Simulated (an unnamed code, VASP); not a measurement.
## Cross-check of Al36Ga12N49 (start site: N_i (6-fold void)) between VASP and the unnamed code

Wanted: the spread between two codes on one cell, functional and k mesh. The cell is taken from a series of runs on this material, whose earlier steps may have relaxed, scaled, displaced or heated it; both programs get it as it stands.

Calculated with the unnamed code; plane waves, with VASP 6.6.1 beside it; r2SCAN.

### Step 1. Set-up

The cell holds 97 atoms: 36 Al, 12 Ga and 49 N. Its edges and angles: a = 10.087 Å, b = 9.390 Å, c = 10.836 Å, α = 90.0°, β = 90.0°, γ = 90.0°. It derives from Al3GaN4 (Al3GaN4 (Pm)). Nearest the centre at fractional (0.409, 0.288, 0.022): N97 at 0.26 Å, Al1 at 1.79 Å, Al23 at 1.81 Å, Al27 at 1.83 Å, N55 at 2.19 Å, N74 at 2.20 Å, Al29 at 2.20 Å, N60 at 2.21 Å. The cell carries charge −2.

### Step 2. The unnamed code: single point, r2SCAN

The unnamed code runs on its default PAW (the set named soft_2) files.

With cell and atoms fixed, the geometry can't cause a difference; cores, projectors, grids and the points listed under the comparison can.

Input file input.yaml:

```yaml
crystal:
  checkpoint: "../qm2_M1.relax.run"
  host: checkpoint
total_charge: -2
basis:
  ecutwfc: 500
  xc_grid: 2
hamiltonian:
  xc: r2scan
kpoints:
  mp_grid: { grid: [1, 1, 1], shift: [0.25, 0.25, 0.25] }
magnetization:
  spin_polarized: true
  initial_magnetization: 1
  spin_locking: { lock_magnetization: hard }
scf:
  occupations: { method: fermi_dirac, width: 0.01 }
  max_iter: 100
output:
  forces: true
  eigenvalues: true
  charged_corrections:
    epsilon: [4.99, 4.79, 4.8]
    static_epsilon: [9.98, 8.63, 8.67]
    defect_position: [0.408744, 0.288057, 0.022429]
  eigenstates: { localisation: true }
  populations: true
  efg: {}
checkpoint:
  write: "../qm2_M1.r2scan.run"
  compress: false
  write_wavefunctions: false
  write_every: 100000
```

Command:

```sh
$ dft run input.yaml --threads 4 --pin off --max-ram 14131MiB --backend cpu --events-out ev --progress --plain --runs-dir out
```

Numbers of over 12 decimals in the logs are rounded to 6 here.

Output:

```text
Warning: This run holds its total moment fixed (magnetization.spin_locking.lock_magnetization: hard) and mixes its density by anderson or broyden (scf.mixing.algorithm, typed or taken by auto). Slabs with a fixed moment have converged under broyden above another state at the same moment, at the default mixing steps and at smaller ones, and under scf.lower_state_search: standard, light or off a state that such a mixer [...]
crystal.checkpoint: the structure is that of <dir>, a `relax` run, at its step 12: its result, under pbesol at a charge of -2 e; 97 atoms read, 2 with a starting moment; this deck's functional is r2scan; this run starts in the magnetic order that was found there; no density is read with it (checkpoint.read); crystal.structure_sha256 for this input is
Engine: dft, x86_64-unknown-linux-gnu
Pseudopotentials: kind: paw
Pseudopotential: Al, paw, valence charge 3, recommended cutoff 500 eV (meta_gga), Al.paw
Pseudopotential: Ga, paw, valence charge 13, recommended cutoff 500 eV (meta_gga), Ga.paw
Pseudopotential: N, paw, valence charge 5, recommended cutoff 500 eV (meta_gga), N.paw
Functional definition: r2SCAN
  parameter k0 = 0.174
  parameter k1 = 0.065
  parameter a1 = 4.9479
  exchange = r2scan_x(k0 = k0, k1 = k1, a1 = a1)
  correlation = r2scan_c
Crystal: 97 atoms, lattice volume = 1026.364 Å³
Basis set: ecut = 500 eV, 25977 PW (Γ), exchange–correlation on 150×144×160 points (8 copies of the dense FFT grid, shifted against one another)
Bands: 353, of which v1, the nominal top of the filled ones, is band 256 counted from 1 (255 counted from 0)
Symmetry: 1 space group operations
Space group: P1 (ITA 1), of the structure as read, at distance tolerance 1.0e-4 Å
Magnetic group: BNS 1.1 (UNI 1), of the structure as read, at distance tolerance 1.0e-4 Å
k-points: 1
Non-local potential: Al, projectors of the file, l = 0: 2, l = 1: 2, l = 2: 1
Non-local potential: Ga, projectors of the file, l = 0: 2, l = 1: 2, l = 2: 3, l = 3: 1
Non-local potential: N, projectors of the file, l = 0: 2, l = 1: 2, l = 2: 1
PAW form: soft (Blöchl's): semilocal exchange-correlation on the pseudo side does not see the compensation charge
PAW frozen core: Al, regenerated for the run's functional (the file was generated under x = pbe(κ = 0.804, μ = 0.219515), c = pbe(β = 0.066725))
PAW frozen core: Ga, regenerated for the run's functional (the file was generated under x = pbe(κ = 0.804, μ = 0.219515), c = pbe(β = 0.066725))
PAW frozen core: N, regenerated for the run's functional (the file was generated under x = pbe(κ = 0.804, μ = 0.219515), c = pbe(β = 0.066725))
PAW one-centre angular grid: Al, 302 points (default); XC on 160 Gauss nodes
PAW one-centre angular grid: Ga, 590 points (default); XC on 160 Gauss nodes
PAW one-centre angular grid: N, 302 points (default); XC on 160 Gauss nodes
Initial density: superposition of atomic densities (chi_scale 0.1, normalization cell, long waves kept (reshape's long-wave potential 0.20 eV rms))
Starting moments: Σ|m| = 1 μB on 2 of 97 sites
Initial wavefunctions: pseudopotential atomic-orbital guess
Functional: x = r2scan, c = r2scan; τ floored in thin density (d = 2e-4 eV/Å³)
SCF iter   1: F=—  HF=-83935.781480 eV  |F-HF|=—  |Δ(HF+E_count)|=         —  Δρ=6.22e-2 (↑6.20e-2 ↓6.22e-2)  dr2=1.77e2  dr2_τ=5.74e0  dr2_m=1.81e-1  M=1.000 μB ∫|m|=1.091 μB  β_m=1.20  ethr=3.10e-3  ⟨swp⟩=6.0  Hψ=2640  notcnv=0  defer=136
preconditioner: auto → Resta (q_TF=auto, 2.429 Å⁻¹)  ε∞=3.5  [insulator: Δε(μ)=1.242 eV  Ē_g=16.595 eV  σ=0.010 eV  W_gap=1.00  n_scr=252 (ndim 8)  ℏωp=26.2 eV  f_vac=0.000  D(μ)=0.00/eV (n_scr^D=0)  ε∞_Penn≈3.5]
spin=Collinear: Resta preconditioning applied to the charge; magnetization (m = ρ↑ − ρ↓) channel mixes plain (no charge-response kernel on spin).
SCF iter   2: F=—  HF=-83903.870380 eV  |F-HF|=—  |Δ(HF+E_count)|=    3.19e1  Δρ=3.48e-2 (↑3.47e-2 ↓3.48e-2)  dr2=5.33e1  dr2_τ=4.01e-1  dr2_m=3.84e-3  M=1.000 μB ∫|m|=1.176 μB  β_m=1.20  ethr=3.10e-3  ⟨swp⟩=3.0  Hψ=1339  notcnv=0  defer=186  κ⁻¹=1.0e0(r=1)
SCF iter   3: F=—  HF=-83899.216716 eV  |F-HF|=—  |Δ(HF+E_count)|=    4.65e0  Δρ=1.72e-2 (↑1.72e-2 ↓1.72e-2)  dr2=7.76e0  dr2_τ=7.14e-2  dr2_m=1.60e-3  M=1.000 μB ∫|m|=1.195 μB  β_m=1.20  ethr=3.10e-3  ⟨swp⟩=4.5  Hψ=1859  notcnv=0  defer=187  κ⁻¹=7.2e-2(r=2)
[...]
k-point 0 ↓: bands = [... 252 lower, 7.6280, 9.0440, 9.2287, 11.0441, 12.4864, 13.0343, 13.2784, 13.4466, ... 93 higher]
--- Löwdin populations: 97 sites ---
  site symbol       q [e]    m [muB]
     0     Al      1.8738    -0.0059
     1     Al      1.8492    -0.0000
     2     Al      1.8666     0.0010
     3     Ga     12.2090    -0.0001
     4      N      6.0135     0.0005
     5      N      6.0679    -0.0006
     6      N      5.9515     0.0017
     7      N      5.9971    -0.0011
     8     Al      1.8460     0.0001
     9     Al      1.8461     0.0000
    10     Al      1.8586    -0.0000
    11     Ga     12.2313     0.0012
    12      N      6.0240    -0.0003
    13      N      6.0802    -0.0000
    14      N      5.9164     0.0142
    15      N      6.0250     0.0007
    16     Al      1.8585    -0.0062
    17     Al      1.8472    -0.0000
    18     Al      1.8544    -0.0000
    19     Ga     12.2313     0.0025
    20      N      6.0247    -0.0001
    21      N      6.0847    -0.0003
    22      N      5.9543     0.0011
    23      N      5.9878     0.0177
[...]
89     Al      1.8522    -0.0002
    90     Al      1.8600    -0.0001
    91     Ga     12.2195    -0.0001
    92      N      5.9858    -0.0003
    93      N      6.0813     0.0001
    94      N      5.9523     0.0003
    95      N      6.0173     0.0002
    96      N      5.9099     0.6672
  spilling = 0.006178 (of n_electrons = 511.000000)
```

Run time: 80 s. Hardware: 4 threads of Intel Xeon Platinum 8488C (Sapphire Rapids), shared host; peak memory 4.8 GiB.

### Step 3. VASP: single point, r2SCAN

The same cell, functional, mesh and smearing now go to VASP, with its own data sets.

Lines of VASP's logs that name or quote its potential files are left out.

Input file INCAR:

```
SYSTEM = Al36Ga12N49
PREC = Accurate
ENCUT = 580
EDIFF = 1E-06
NELM = 200
ISMEAR = -1
SIGMA = 0.01
LREAL = Auto
ALGO = Normal
METAGGA = R2SCAN
LASPH = .TRUE.
NELECT = 511
NBANDS = 328
ISPIN = 2
MAGMOM = -0 -0 0 0 -0 -0 -0 -0 -0 0 0 -0 -0 -0 -0 0 0 0 0 -0 0 -0 0 -0 -0 -0 0 0 -0 -0 -0 0 0 0 -0 0 -0 0 0 -0 -0 0.01 -0 0 0 -0 -0 -0 0 -0 0 -0 -0 -0 0.01 0 -0 -0 0 0.01 -0 -0 0.07 -0 -0 0 0 -0 0 -0 0.01 0 0 0.17 -0 0.01 -0 0 -0 0 -0 -0 0 -0 -0 0 0 -0 -0 0 -0 -0 -0 0 0 0 0.47
LORBIT = 11
LWAVE = .FALSE.
LCHARG = .FALSE.
ISIF = 2
ISYM = 0
NUPDOWN = 1
GGA_COMPAT = .FALSE.
LMIXTAU = .TRUE.
NCORE = 2
```

Input file POSCAR:

```
Al36Ga12N49
1.0
   10.0869203595      0.0000000000      0.0002527838
    0.0000000000      9.3901567821      0.0000000000
   -0.0064481587      0.0000000000     10.8360190400
Al Ga N
36 12 49
Direct
    0.2700268644      0.1854306995      0.0751488198
    0.9978813481      0.1654682003      0.4187921355
[... 2 atom lines left out ...]
    0.0075754325      0.1643611909      0.9168434944
[... 1 atom line left out ...]
    0.2511677107      0.5000940682      0.0869502252
[... 1 atom line left out ...]
    0.0087586504      0.3340738016      0.1675986204
[... 1 atom line left out ...]
    0.0025280510      0.4987783920      0.9174766860
[... 1 atom line left out ...]
    0.2529412543      0.8390088061      0.0818279792
[... 5 atom lines left out ...]
    0.7580014290      0.1678130118      0.0834555521
    0.4999092043      0.1671197557      0.4157172271
    0.5037367893      0.0008261849      0.1658391330
[... 1 atom line left out ...]
    0.4921714887      0.1705938444      0.9146089545
[... 1 atom line left out ...]
    0.7556111027      0.5019202899      0.0857825389
[... 1 atom line left out ...]
    0.4933820016      0.3398550987      0.1646308454
[... 1 atom line left out ...]
    0.4957515703      0.4741663681      0.9297349830
    0.5019325511      0.3323476630      0.6622190886
[... 2 atom lines left out ...]
    0.5029318631      0.6699242232      0.1666010711
[... 1 atom line left out ...]
    0.5009029456      0.8290951992      0.9174426757
[... 1 atom line left out ...]
    0.2518224701      0.0042608863      0.3293079190
    0.2411102703      0.9844873449      0.8237337025
    0.2413216490      0.3366739790      0.3493066431
    0.2497389021      0.3279730169      0.8322340253
[... 1 atom line left out ...]
    0.2477018264      0.6656818390      0.8329178889
[... 3 atom lines left out ...]
    0.7546207207      0.3308728468      0.8312165390
[... 3 atom lines left out ...]
    0.0688380785      0.1700999058      0.0822454708
    0.3123750549      0.1660048866      0.4234031859
    0.3153851275      0.0075718221      0.1597858439
[... 2 atom lines left out ...]
    0.2960492044      0.1467934337      0.9005819203
[... 2 atom lines left out ...]
    0.0611928091      0.5032592170      0.0838160633
[... 1 atom line left out ...]
    0.2941203856      0.3456478677      0.1885038421
    0.0547005272      0.3329489476      0.8310230950
[... 1 atom line left out ...]
    0.3038021053      0.5010272382      0.9180936754
    0.3118393536      0.3328351268      0.6611515509
[... 3 atom lines left out ...]
    0.3130660174      0.6714226884      0.1621939985
[... 2 atom lines left out ...]
    0.3128728892      0.8294575064      0.9187598017
[... 1 atom line left out ...]
    0.5560506842      0.9986315508      0.3344607085
    0.5753972789      0.1584241268      0.0889447742
[... 2 atom lines left out ...]
    0.5543822913      0.9978601313      0.8334524049
[... 1 atom line left out ...]
    0.8189346952      0.1648523785      0.9191166789
[... 1 atom line left out ...]
    0.5553110931      0.3341719419      0.3334861051
    0.5727228056      0.5107351379      0.0921768744
[... 1 atom line left out ...]
    0.8188333110      0.3344837463      0.1641566373
    0.5668780176      0.3290504300      0.8203194201
[... 1 atom line left out ...]
    0.8153691379      0.4980701971      0.9205582456
[... 2 atom lines left out ...]
    0.5626041683      0.8347572952      0.0840953081
[... 2 atom lines left out ...]
    0.5519062195      0.6574639367      0.8373821300
[... 3 atom lines left out ...]
    0.4215223741      0.3093851944      0.0131797675
```

Input file KPOINTS:

```
Points of the shifted mesh
1
Reciprocal
 0.2500000000  0.2500000000  0.2500000000 1
```

The projector-augmented-wave data sets are Al, Ga_d and N (PBE family, release 64).

Command:

```sh
$ mpirun -np 8 vasp_std
```

Output:

```text
[banner, memory and clock lines left out]
running    8 mpi-ranks, on    1 nodes
[...]
|                                                                             |
|               ----> ADVICE to this user running VASP <----                  |
|                                                                             |
|     You enforced a specific xc type in the INCAR file but a different       |
|     [... a line on the potential file left out ...]
|     I HOPE YOU KNOW WHAT YOU ARE DOING!                                     |
|                                                                             |

 LDA part: xc-table for (None), standard interpolation
 POSCAR, INCAR and KPOINTS ok, starting setup
[...]
entering main loop
       N       E                     dE             d eps       ncg     rms          rms(c)
DAV:   1     0.773610040847E+04    0.77361E+04   -0.20415E+05  1320   0.219E+03
DAV:   2     0.126831303380E+04   -0.64678E+04   -0.60052E+04  1320   0.648E+02
DAV:   3    -0.899353694684E+03   -0.21677E+04   -0.19988E+04  1888   0.270E+02
DAV:   4    -0.115040094161E+04   -0.25105E+03   -0.24738E+03  1832   0.987E+01
DAV:   5    -0.116328827256E+04   -0.12887E+02   -0.12793E+02  1952   0.261E+01BRMIX: very serious problems
 the old and the new charge density differ
 old charge density:   509.00000 new  511.00000
    0.595E+01
DAV:   6    -0.987424502034E+03    0.17586E+03   -0.34867E+02  2280   0.570E+01    0.243E+01
DAV:   7    -0.944733572247E+03    0.42691E+02   -0.47704E+01  1512   0.166E+01    0.145E+01
DAV:   8    -0.984323524952E+03   -0.39590E+02   -0.16973E+01  1648   0.220E+01    0.615E+00
DAV:   9    -0.935522853640E+03    0.48801E+02   -0.10702E+01  1416   0.126E+01    0.242E+00
[...]
DAV:  25    -0.941157553700E+03   -0.14308E-05   -0.15268E-06   800   0.401E-03    0.203E-03
DAV:  26    -0.941157555115E+03   -0.14152E-05   -0.54411E-07   752   0.653E-03    0.966E-04
DAV:  27    -0.941157555063E+03    0.51979E-07   -0.49981E-07   752   0.431E-03
   1 F= -.94115756E+03 E0= -.94115756E+03  d E =-.995797E-12  mag=     1.0000
```

From OUTCAR (step 3):

```text
  FREE ENERGIE OF THE ION-ELECTRON SYSTEM (eV)
  ---------------------------------------------------
  free  energy   TOTEN  =      -941.1575550633 eV

  energy  without entropy=     -941.1575550633  energy(sigma->0) =     -941.15755506

 magnetization (x)
# of ion       s       p       d       tot
------------------------------------------
    1       -0.001  -0.002   0.000  -0.003
    2       -0.000  -0.000   0.000  -0.000
    3        0.000   0.001   0.000   0.001
    4        0.000   0.000   0.000   0.000
    5       -0.000  -0.000   0.000  -0.000
    6       -0.000  -0.000   0.000  -0.000
    7       -0.001  -0.002   0.000  -0.002
    8       -0.000  -0.000   0.000  -0.000
    9       -0.000  -0.000   0.000  -0.000
   10        0.000  -0.000   0.000   0.000
   11        0.000  -0.000   0.000  -0.000
   12       -0.000  -0.000   0.000  -0.000
   13       -0.000  -0.000   0.000  -0.000
[...]
--------------------------------------------------
tot          0.053   0.713   0.005   0.771
```

The run ends at a pressure of 4.51 GPa, with forces up to 0.19 eV/Å.

### Step 4. Comparison

Known differences besides the potentials themselves: VASP starts from the moments at which the unnamed code ended; VASP keeps PBE cores, the unnamed code makes them for the functional; the cutoff is 500 eV in the unnamed code and 580 eV in VASP (PREC = Accurate, projectors in real space); site moments are counted in spheres of each program's own size. Total energies have different zeros and are not compared.

Compared:

```csv
quantity,unnamed code,VASP,difference
"total moment, fixed by the input (μB)",1.00,1.00,0.00
moment on N97 (μB),0.47,0.47,0.00
moment on N74 (μB),0.17,0.16,+0.01
moment on N63 (μB),0.07,0.06,0.00
```

Forces on 8 of the 97 atoms, those with the largest forces and the largest differences (eV/Å; atoms numbered as in POSCAR):

```csv
atom,"unnamed code x, y, z","VASP x, y, z"
N60,"-0.029, 0.052, -0.064","0.005, 0.055, -0.160"
N67,"0.037, -0.016, 0.084","0.092, -0.014, 0.160"
N71,"0.018, -0.002, 0.057","0.080, 0.004, 0.136"
N75,"0.047, -0.008, 0.072","0.096, -0.005, 0.150"
N79,"0.031, 0.004, 0.063","0.091, 0.005, 0.141"
N83,"0.054, 0.005, 0.071","0.100, 0.003, 0.149"
N95,"0.055, 0.003, 0.074","0.099, 0.002, 0.145"
N97,"0.195, -0.035, 0.013","0.168, -0.024, 0.007"
```

The forces differ by 29 meV/Å r.m.s., which is 51.9 % of the r.m.s. force of 0.057 eV/Å (both taken over all components). The cell carries a charge of -2 e against a uniform background, so its pressure also hangs on how the neutralising background is counted, and in a defect's cell a gap may be the spacing between its levels.

### Step 5. What came out

```
r.m.s. force difference (single point, r2SCAN) : 29 meV/Å
```

In words: The r.m.s. force difference is 29 meV/Å (single point, r2SCAN), beyond the 12 meV/Å picked in this series as the mark of a large difference. What causes the difference of the single point, r2SCAN pair stays open here. How closely two codes agree says nothing of how well the functional describes the real material.

[Lines on the potential files, build, host, timing and source positions are cut from VASP's logs without a mark.]

[Logs are printed without paths, hosts, clocks, repeated set-up lines and the standing remarks that a program may print on its own settings, such as how far it seeks lower states.]

[Hosts, paths, dates, database ids (printed as entryN), source tags and the programs' standing remarks are cut or masked in the printed files.]

[VASP runs that did not converge can be left out without a line of their own.]
